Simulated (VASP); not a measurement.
# GePd (Pnma) in VASP: single point with BLYP+D3(BJ)

Aim: the single point of GePd with BLYP+D3(BJ).

All numbers are computed with VASP 6.6.1; they aren't measurements. Logs are shortened: lines on timing, memory, paths and dates and some standing lists are left out, and cuts for length are marked.

## Step 1: The cell of the first run

Symmetry: Pnma, No. 62, orthorhombic system. Conventional cell: a = 5.845 Å, b = 3.504 Å, c = 6.319 Å, α = 90.00°, β = 90.00°, γ = 90.00°. Ge (site symmetry m) has 6 Pd at 2.51 to 2.65 Å and 2 Ge at 2.95 Å within 3.3 Å. Within 3.3 Å of Pd (site symmetry m) lie 6 Ge at 2.51 to 2.65 Å and 4 Pd at 2.99 to 3.02 Å.

## Step 2: Single point, BLYP+D3(BJ)

File INCAR:

```
PREC = Accurate
ENCUT = 520
EDIFF = 1E-6
ISMEAR = 0
SIGMA = 0.1
LREAL = F
LASPH = T
NELM = 80
ALGO = Normal
ISIF = 2
LWAVE = F
LCHARG = T
GGA = B5
ALDAX = 1.0
AGGAX = 1.0
AGGAC = 1.0
ALDAC = 0.0
IVDW = 12
VDW_S6 = 1.0
VDW_S8 = 2.6996
VDW_A1 = 0.4298
VDW_A2 = 4.2359
LELF = T
LVHAR = T
NBANDS = 58
```

File KPOINTS:

```
regular mesh
0
Gamma
  6 8 4
```

File POSCAR:

```
GePd
1.0
    5.8449694625      0.0000000000      0.0000000000
    0.0000000000      3.5037733893      0.0000000000
    0.0000000000      0.0000000000      6.3185037234
Ge Pd
4 4
Direct
    0.1857683867      0.2500000000      0.5749698065
    0.3142316133      0.7500000000      0.0749698065
    0.6857683867      0.2500000000      0.9250301935
    0.8142316133      0.7500000000      0.4250301935
    0.0047883226      0.2500000000      0.1912591819
    0.4952116774      0.7500000000      0.6912591819
    0.5047883226      0.2500000000      0.3087408181
    0.9952116774      0.7500000000      0.8087408181
```

Potentials or basis: VASP PAW PBE potentials, release 64 (Ge_d, Pd).

The run is started by

```console
> cat potpaw_PBE.64/Ge_d/POTCAR potpaw_PBE.64/Pd/POTCAR > POTCAR
> mpirun -np 1 vasp_std > vasp.out
```

OUTCAR:

```text
PREC = Accurate
   ENCUT = 520
   EDIFF = 1E-6
   ISMEAR = 0
   LREAL = F
   LASPH = T
   NELM = 80
   ISIF = 2
   GGA = B5
   IVDW = 12
 IVDW          = 12

 ion  position               nearest neighbor table
   1  0.186  0.250  0.575-   7 2.51   8 2.55   8 2.55   6 2.62   6 2.62   5 2.65
   2  0.314  0.750  0.075-   8 2.51   7 2.55   7 2.55   5 2.62   5 2.62   6 2.65
   3  0.686  0.250  0.925-   5 2.51   6 2.55   6 2.55   8 2.62   8 2.62   7 2.65
   4  0.814  0.750  0.425-   6 2.51   5 2.55   5 2.55   7 2.62   7 2.62   8 2.65
   5  0.005  0.250  0.191-   3 2.51   4 2.55   4 2.55   2 2.62   2 2.62   1 2.65   8 2.99   8 2.99
                             7 3.02   7 3.02
   6  0.495  0.750  0.691-   4 2.51   3 2.55   3 2.55   1 2.62   1 2.62   2 2.65   7 2.99   7 2.99
                             8 3.02   8 3.02
   7  0.505  0.250  0.309-   1 2.51   2 2.55   2 2.55   4 2.62   4 2.62   3 2.65   6 2.99   6 2.99
                             5 3.02   5 3.02
   8  0.995  0.750  0.809-   2 2.51   1 2.55   1 2.55   3 2.62   3 2.62   4 2.65   5 2.99   5 2.99
                             6 3.02   6 3.02

  LATTYP: Found a simple orthorhombic cell.
 ALAT       =     3.5037733893
 B/A-ratio  =     1.6681927776
 C/A-ratio  =     1.8033425742

  Lattice vectors:

 A1 = (   0.0000000000,  -3.5037733893,   0.0000000000)
 A2 = (   5.8449694625,   0.0000000000,   0.0000000000)
 A3 = (   0.0000000000,   0.0000000000,   6.3185037234)

Analysis of symmetry for initial positions (statically):
=====================================================================
 Subroutine PRICEL returns:
 Original cell was already a primitive cell.

 Routine SETGRP: Setting up the symmetry group for a
 simple orthorhombic supercell.

 Subroutine GETGRP returns: Found  8 space group operations
 (whereof  2 operations were pure point group operations)
 out of a pool of  8 trial point group operations.

The static configuration has the point symmetry S_2 .
 The point group associated with its full space group is D_2h.

Analysis of symmetry for dynamics (positions and initial velocities):
=====================================================================
 Subroutine PRICEL returns:
 Original cell was already a primitive cell.

 Routine SETGRP: Setting up the symmetry group for a
 simple orthorhombic supercell.

 Subroutine GETGRP returns: Found  8 space group operations
 (whereof  2 operations were pure point group operations)
 out of a pool of  8 trial point group operations.

The dynamic configuration has the point symmetry S_2 .
 The point group associated with its full space group is D_2h.

 Subroutine INISYM returns: Found  8 space group operations
 (whereof  2 operations are pure point group operations),
 and found     1 'primitive' translations

[... 116 lines left out ...]
   PSTRESS=    0.0 pullay stress
   NELECT =      96.0000    total number of electrons
   NUPDOWN=      -1.0000    fix difference up-down
   EMIN   =  10.00;   EMAX   =-10.00  energy-range for DOS
   EFERMI =   0.00;   METHOD = LEGACY
   ISMEAR =     0;   SIGMA  =   0.10  broadening in eV -4-tet -1-fermi 0-gaus
   EFERMI_NEDOS =   21; number of points for ismear=-14 and -15
   IALGO  =     38    algorithm
   IMIX   =      4    mixing-type and parameters
     AMIX     =   0.40;   BMIX     =  1.00
     AMIX_MAG =   1.60;   BMIX_MAG =  1.00
  volume/ion in A,a.u.               =      16.17       109.15
  Fermi-wavevector in a.u.,A,eV,Ry     =   1.482021  2.800614 29.883656  2.196387
  Thomas-Fermi vector in A             =   2.595859
   LORBIT       =      0    0 simple, 1 ext, 2 COOP (PROOUT), +10 PAW based schemes
   GGA     = B5    functional components
   LHFCALC =     F    Hartree Fock is set to
   AEXX    =    0.0000 exact exchange contribution
   IVDW    =    12    specifies the selected vdW correction
   LEPSILON=     F    determine dielectric tensor
   LRPA    =     F    only Hartree local field effects (RPA)
 non-spin polarized calculation
 Gauss-broadening in eV      SIGMA  =   0.10
  energy-cutoff  :      520.00
  volume of cell :      129.40
 maximum number of plane-waves:      3514
 NGX is ok and might be reduce to    48
   NGX = 21   NGY = 13   NGZ = 23

 number of electron      95.9999982 magnetization

 Free energy of the ion-electron system (eV)
  ---------------------------------------------------
  ext. energy  EPLUGINS =         0.00000000
  ---------------------------------------------------
  free energy    TOTEN  =       -35.07894448 eV

  energy without entropy =      -35.07052680  energy(sigma->0) =      -35.07473564

 E-fermi :   9.5186     XC(G=0): -11.6318

 val. band max:        9.5117696945   @ k =   0.3333   0.1250   0.2500
 cond. band min:       9.5642911695   @ k =   0.5000   0.2500   0.5000
 fundamental gap:      0.0525214750
 Fermi energy:         9.5186491938

 k-point     1 :       0.0000    0.0000    0.0000
  band No.  band energies     occupation
      1     -15.4986      2.00000
      2     -15.4954      2.00000
      3     -15.4854      2.00000
      4     -15.4809      2.00000
      5     -15.4547      2.00000
      6     -15.4537      2.00000
[... 1453 lines left out ...]
     57      15.2718      0.00000
     58      15.2718      0.00000

 [... further k-points ...]

------------------------ aborting loop because EDIFF is reached ----------------------------------------

 Edisp (eV)   -9.32165

 E8    (eV) :    -6.9095

  FORCE on cell =-STRESS in cart. coord.  units (eV):
  Direction    XX          YY          ZZ          XY          YZ          ZX
  --------------------------------------------------------------------------------------
  -------------------------------------------------------------------------------------
  Total       0.41521     0.36223     0.43086    -0.00000     0.00000     0.00000
  in kB       5.14092     4.48499     5.33478    -0.00000     0.00000     0.00000
  external pressure =        4.99 kB  Pullay stress =        0.00 kB

 VOLUME and BASIS-vectors are now :
 -----------------------------------------------------------------------------
  energy-cutoff  :      520.00
  volume of cell :      129.40
      direct lattice vectors                 reciprocal lattice vectors
     5.844969462  0.000000000  0.000000000     0.171087292  0.000000000  0.000000000
     0.000000000  3.503773389  0.000000000     0.000000000  0.285406586  0.000000000
     0.000000000  0.000000000  6.318503723     0.000000000  0.000000000  0.158265318

 POSITION                                       TOTAL-FORCE (eV/Angst)
 -----------------------------------------------------------------------------------
      1.08581      0.87594      3.63295        -0.013159      0.000000     -0.003549
      1.83667      2.62783      0.47370         0.013159      0.000000     -0.003549
      4.00830      0.87594      5.84481        -0.013159     -0.000000      0.003549
      4.75916      2.62783      2.68555         0.013159     -0.000000      0.003549
      0.02799      0.87594      1.20847         0.012567      0.000000     -0.009030
      2.89450      2.62783      4.36772        -0.012567     -0.000000     -0.009030
      2.95047      0.87594      1.95078         0.012567     -0.000000      0.009030
      5.81698      2.62783      5.11003        -0.012567     -0.000000      0.009030
 -----------------------------------------------------------------------------------
    total drift:                                0.000000      0.000000     -0.000000

  FREE ENERGIE OF THE ION-ELECTRON SYSTEM (eV)
  ---------------------------------------------------
  free  energy   TOTEN  =       -44.4005898667 eV

  energy  without entropy=      -44.3921721896  energy(sigma->0) =      -44.39638103
```

OSZICAR:

```text
N       E                     dE             d eps       ncg     rms          rms(c)
DAV:   1     0.121810431554E+04    0.12181E+04   -0.42106E+04  9388   0.424E+03
DAV:   2     0.192811681414E+03   -0.10253E+04   -0.98313E+03  6960   0.113E+03
DAV:   3    -0.188727552784E+02   -0.21168E+03   -0.20046E+03  7218   0.251E+02
DAV:   4    -0.356436068529E+02   -0.16771E+02   -0.16346E+02  8172   0.804E+01
DAV:   5    -0.361908653836E+02   -0.54726E+00   -0.54535E+00  7720   0.152E+01    0.149E+01
DAV:   6    -0.353228014503E+02    0.86806E+00   -0.53549E+00  8368   0.132E+01    0.678E+00
DAV:   7    -0.351230603888E+02    0.19974E+00   -0.82609E-01  7512   0.712E+00    0.418E+00
DAV:   8    -0.350812596625E+02    0.41801E-01   -0.14172E-01  7876   0.216E+00    0.513E-01
DAV:   9    -0.350788972672E+02    0.23624E-02   -0.16417E-02  9128   0.116E+00    0.226E-01
DAV:  10    -0.350788969659E+02    0.30128E-06   -0.33342E-03  9178   0.521E-01    0.515E-02
DAV:  11    -0.350789457487E+02   -0.48783E-04   -0.25439E-04  7222   0.132E-01    0.263E-02
DAV:  12    -0.350789454334E+02    0.31535E-06   -0.26236E-05  9298   0.487E-02    0.678E-03
DAV:  13    -0.350789444769E+02    0.95650E-06   -0.29343E-06  5788   0.112E-02
   1 F= -.44400590E+02 E0= -.44396381E+02  d E =-.841768E-02
```

Wall time 5.1 min (1 thread of Intel Xeon Platinum 8375C at 2.90GHz (Ice Lake), shared host); peak memory 0.47 GiB.

What came out:

* Free energy: -44.4006 eV
* Pressure: 0.5 GPa
* Largest force: 0.015 eV/Å
* Band gap on the k mesh: zero (band 48 reaches 10.55 eV, above the bottom of band 49 at 8.73 eV)
* Dispersion energy per atom: -1.165 eV

Forces on the atoms (eV/Å):
```
Ge  -0.013  0.000 -0.004
Ge   0.013  0.000 -0.004
Ge  -0.013  0.000  0.004
Ge   0.013  0.000  0.004
Pd   0.013  0.000 -0.009
Pd  -0.013  0.000 -0.009
Pd   0.013  0.000  0.009
Pd  -0.013  0.000  0.009
```

Levels at points of the mesh, in eV from the Fermi level:
```
           k point  band 45  band 46  band 47  band 48  band 49  band 50  band 51  band 52
(0.00, 0.00, 0.00)    -2.29    -1.60    -1.33    -0.06     0.16     0.80     3.64     3.85
(0.50, 0.00, 0.00)    -2.66    -2.66     0.24     0.24     2.05     2.05     2.36     2.36
(0.00, 0.50, 0.00)    -2.08    -2.08    -1.14    -1.14    -0.79    -0.79     1.71     1.71
(0.50, 0.50, 0.00)    -1.80    -1.80    -1.80    -1.80     0.40     0.40     0.40     0.40
(0.00, 0.00, 0.50)    -1.93    -1.93    -0.47    -0.47     1.70     1.70     2.05     2.05
(0.50, 0.00, 0.50)    -1.54    -1.54     0.38     0.38     1.99     1.99     2.57     2.57
(0.00, 0.50, 0.50)    -2.11    -2.11    -1.94    -1.94     0.34     0.34     0.59     0.59
(0.50, 0.50, 0.50)    -2.20    -2.20    -2.20    -2.20     2.29     2.29     2.29     2.29
```

Caveat: the PAW data sets were made with another functional, which shifts forces and pressure a little; pairwise dispersion overbinds metals, which lowers pressure and volume.
